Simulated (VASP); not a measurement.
# ScGa3 with LDA: from relaxation to properties, part 3 of 5

How well does LDA reproduce what experiment finds for ScGa3? The cell is relaxed first, and properties follow on it. The start is a cell from a database of measured crystal structures.

VASP 6.6.1; LDA; plane waves and PAW (Sc_sv, Ga_d).

So far. Step 5 (Single point with fields (LDA)): In this run the pressure is -0.05 GPa, small enough to go on. Step 6 (Band structure (LDA)): There is no gap at this level. The relaxed cell has a = 3.992 Å (conventional setting).

**7. Total and projected DOS (LDA)**

A density of states needs more k-points than a total energy; ISMEAR = -5 takes tetrahedra, and LORBIT projects the states on the PAW spheres. The mesh is finer than in the run before.

File INCAR:

```
SYSTEM = ScGa3
PREC = Accurate
ENCUT = 400
EDIFF = 1E-06
NELM = 100
ISMEAR = -5
SIGMA = 0.2
LREAL = .FALSE.
ALGO = Normal
GGA = CA
NBANDS = 39
LASPH = .TRUE.
LORBIT = 11
LWAVE = .FALSE.
LCHARG = .FALSE.
KPAR = 4
NEDOS = 2001
```

File POSCAR:

```
ScGa3
1.0
    3.9918721828      0.0000000000      0.0000000000
    0.0000000000      3.9918721828      0.0000000000
    0.0000000000      0.0000000000      3.9918721828
Sc Ga
1 3
Direct
    0.0000000000      0.0000000000      0.0000000000
    0.0000000000      0.5000000000      0.5000000000
    0.5000000000      0.0000000000      0.5000000000
    0.5000000000      0.5000000000      0.0000000000
```

File KPOINTS:

```
Automatic mesh
0
Gamma
10 10 10
0 0 0
```

The projector-augmented-wave data sets are Sc_sv and Ga_d (LDA family, release 64).

On the command line:

```console
mpirun -np 4 vasp_std
```

Log:

```text
[... set-up lines as in an earlier step ...]
 entering main loop
       N       E                     dE             d eps       ncg     rms          rms(c)
DAV:   1     0.386509099969E+03    0.38651E+03   -0.18151E+04  4666   0.196E+03
DAV:   2     0.273579845990E+02   -0.35915E+03   -0.34341E+03  4368   0.502E+02
DAV:   3    -0.194439020200E+02   -0.46802E+02   -0.45971E+02  5046   0.147E+02
DAV:   4    -0.208428812967E+02   -0.13990E+01   -0.13932E+01  5742   0.297E+01
DAV:   5    -0.208821288266E+02   -0.39248E-01   -0.39171E-01  5367   0.485E+00    0.931E+00
DAV:   6    -0.199366362281E+02    0.94549E+00   -0.14907E+00  5941   0.126E+01    0.315E+00
DAV:   7    -0.198572673831E+02    0.79369E-01   -0.12620E-01  5276   0.305E+00    0.175E+00
DAV:   8    -0.198330783911E+02    0.24189E-01   -0.42572E-02  6131   0.127E+00    0.218E-01
DAV:   9    -0.198324490971E+02    0.62929E-03   -0.63077E-03  5734   0.805E-01    0.807E-02
DAV:  10    -0.198322434850E+02    0.20561E-03   -0.65479E-04  6263   0.248E-01    0.555E-02
DAV:  11    -0.198322828528E+02   -0.39368E-04   -0.30059E-04  5849   0.176E-01    0.210E-02
DAV:  12    -0.198322485634E+02    0.34289E-04   -0.25064E-05  5893   0.437E-02    0.291E-03
DAV:  13    -0.198322556822E+02   -0.71188E-05   -0.86590E-07  3138   0.863E-03    0.209E-03
DAV:  14    -0.198322507803E+02    0.49020E-05   -0.56877E-07  3160   0.853E-03    0.175E-03
DAV:  15    -0.198322513914E+02   -0.61113E-06   -0.10321E-07  2793   0.342E-03
   1 F= -.19832251E+02 E0= -.19832251E+02  d E =0.000000E+00
 -----------------------------------------------------------------------------
|                                                                             |
|           W    W    AA    RRRRR   N    N  II  N    N   GGGG   !!!           |
|           W    W   A  A   R    R  NN   N  II  NN   N  G    G  !!!           |
|           W    W  A    A  R    R  N N  N  II  N N  N  G       !!!           |
|           W WW W  AAAAAA  RRRRR   N  N N  II  N  N N  G  GGG   !            |
|           WW  WW  A    A  R   R   N   NN  II  N   NN  G    G                |
|           W    W  A    A  R    R  N    N  II  N    N   GGGG   !!!           |
|                                                                             |
|     Tetrahedron method does not include variations of the Fermi             |
|     occupations, so forces and stress will be inaccurate. We suggest        |
|     using a different smearing scheme ISMEAR = 1 or 2 for metals in         |
|     relaxations.                                                            |
|                                                                             |
 -----------------------------------------------------------------------------
```

Elapsed: 26 s, on 4 MPI ranks of Intel Xeon Platinum 8488C (Sapphire Rapids), shared host; peak memory 0.79 GiB; 100 s of CPU time.

From OUTCAR (step 7):

```text
   k-points           NKPTS =     56   k-points in BZ     NKDIM =     56   number of bands    NBANDS=     39

   NELECT =      50.0000    total number of electrons

 E-fermi :   6.9362

 k-point     1 :       0.0000    0.0000    0.0000
  band No.  band energies     occupation
    ...
     21       3.7058      2.00000
     22       3.7058      2.00000
     23       4.8517      2.00000
     24       4.8517      2.00000
     25       4.8517      2.00000
     26       8.7685      0.00000
     27       8.7685      0.00000
     28       8.7685      0.00000
     29      10.2156      0.00000
     30      10.8335      0.00000
    ...

  Total        0.0979432      0.0979432      0.0979432      0.0000000      0.0000000      0.0000000
  in kB        2.4669206      2.4669206      2.4669206      0.0000000      0.0000000      0.0000000
  external PRESSURE =       2.4669206 kB  Pullay stress =       0.0000000 kB

  FREE ENERGIE OF THE ION-ELECTRON SYSTEM (eV)
  ---------------------------------------------------
  free  energy   TOTEN  =       -19.8322513914 eV

  energy  without entropy=      -19.8322513914  energy(sigma->0) =      -19.83225139

[... 7 parts as in an earlier step ...]

[... 10 further parts left out ...]
```

With tetrahedra the forces and stress of a metal are not exact derivatives of the energy.

This step gave:

```yaml
scf_cycles: 15
irreducible_k_points: 56
free_energy_toten: -19.83 eV
fermi_energy: 6.936 eV
pressure: 0.2467 GPa
dos_at_the_fermi_level: 1.870 states/eV/cell
```

The density of states has structure finer than the step of the table below, so its rows give means over 0.5 eV, whole bins alone (the curve runs from -12.0 to 4.58 eV). Peaks (eV: height): total -1.50: 2.61, 2.34: 5.59, 3.53: 3.49, 4.37: 3.97; Sc d -1.50: 0.670, 2.41: 3.54, 3.18: 1.70, 4.02: 1.47; Ga p -1.99: 0.841, -1.50: 0.714, 0.88: 0.584, 4.37: 0.851; Ga s -9.40: 0.396, -6.18: 0.633, -5.76: 0.627, 3.60: 0.414; Ga d 1.08: 0.122, 2.34: 0.195, 3.25: 0.210, 4.37: 0.268.

States under -12.0 eV and over 4.6 eV are left out. The density of states by energy, zero at the Fermi level; means over each step; values in states/eV/cell:

```tsv
energy (eV)	total	Sc d	Ga p	Ga s	Ga d	Sc p	Sc s
-11.5	0.0400	0	2.5e-4	0.0198	1.2e-4	9.3e-5	0.00197
-11.0	0.263	4.8e-5	0.00410	0.128	9.5e-4	0.00175	0.0117
-10.5	0.414	5.3e-4	0.0121	0.198	0.00208	0.00505	0.0155
-10.0	0.558	0.00168	0.0237	0.263	0.00386	0.00974	0.0159
-9.5	0.789	0.00452	0.0434	0.369	0.00689	0.0178	0.0136
-9.0	0.726	0.00864	0.0507	0.332	0.00723	0.0162	0.00799
-8.5	0.596	0.0123	0.0521	0.262	0.00624	0.0111	0.00471
-8.0	0.612	0.0142	0.0631	0.251	0.00659	0.00801	0.0149
-7.5	0.682	0.0134	0.0734	0.272	0.00956	0.0115	0.0225
-7.0	0.985	0.0178	0.100	0.409	0.0192	0.0255	0.0242
-6.5	1.28	0.0312	0.120	0.556	0.0319	0.0373	0.0183
-6.0	1.29	0.0573	0.120	0.568	0.0381	0.0282	0.0115
-5.5	1.14	0.0644	0.129	0.473	0.0314	0.0191	0.0109
-5.0	0.811	0.0540	0.109	0.317	0.0210	0.0127	0.00700
-4.5	0.726	0.0546	0.113	0.258	0.0183	0.0110	0.00781
-4.0	0.930	0.0706	0.213	0.207	0.0213	0.0163	0.0249
-3.5	1.24	0.102	0.338	0.180	0.0291	0.0253	0.0406
-3.0	1.41	0.127	0.439	0.122	0.0329	0.0433	0.0319
-2.5	1.72	0.205	0.568	0.0850	0.0435	0.0560	0.0231
-2.0	2.30	0.386	0.756	0.0750	0.0647	0.0580	0.0170
-1.5	2.18	0.532	0.611	0.0773	0.0804	0.0339	0.0123
-1.0	1.29	0.348	0.346	0.0552	0.0504	0.0170	0.00954
-0.5	1.20	0.362	0.298	0.0727	0.0498	0.0118	0.0124
0.0	1.61	0.404	0.364	0.221	0.0724	0.0153	0.0295
0.5	1.10	0.292	0.258	0.144	0.0514	0.0118	0.0116
1.0	2.37	0.703	0.517	0.292	0.112	0.0320	0.0218
1.5	1.55	0.641	0.280	0.0843	0.0773	0.0261	0.0260
2.0	3.22	1.74	0.393	0.172	0.129	0.0319	0.0685
2.5	4.59	2.94	0.376	0.209	0.153	0.0417	0.0656
3.0	2.56	1.35	0.253	0.274	0.117	0.0402	0.0612
3.5	3.24	1.44	0.435	0.360	0.175	0.0723	0.0917
4.0	2.63	1.19	0.378	0.311	0.127	0.0769	0.0280
```

The finer mesh and the other smearing move the Fermi level by +0.02 eV from the 7×7×7 run, a small shift, which tests the Fermi level alone. Of the states within 0.3 eV of the Fermi level, the largest shares in the PAW spheres are Sc d 25 %, Ga p 23 % and Ga s 14 %. The rest lies in smaller channels or between the spheres.

(Part 3 of 5 ends here.)

[Lines on the potential files, build, host, timing and source positions are cut from VASP's logs without a mark.]

[Logs are printed without paths, hosts, clocks, repeated set-up lines and the standing remarks that a program may print on its own settings, such as how far it seeks lower states.]

[Hosts, paths, dates, database ids (printed as entryN), source tags and the programs' standing remarks are cut or masked in the printed files.]

[A measured line is paired with the nearest computed mode of its activity, which favours agreement.]

[In band tables of VASP the shares of atoms and orbitals are scaled to a sum of 1 inside the atoms' spheres.]
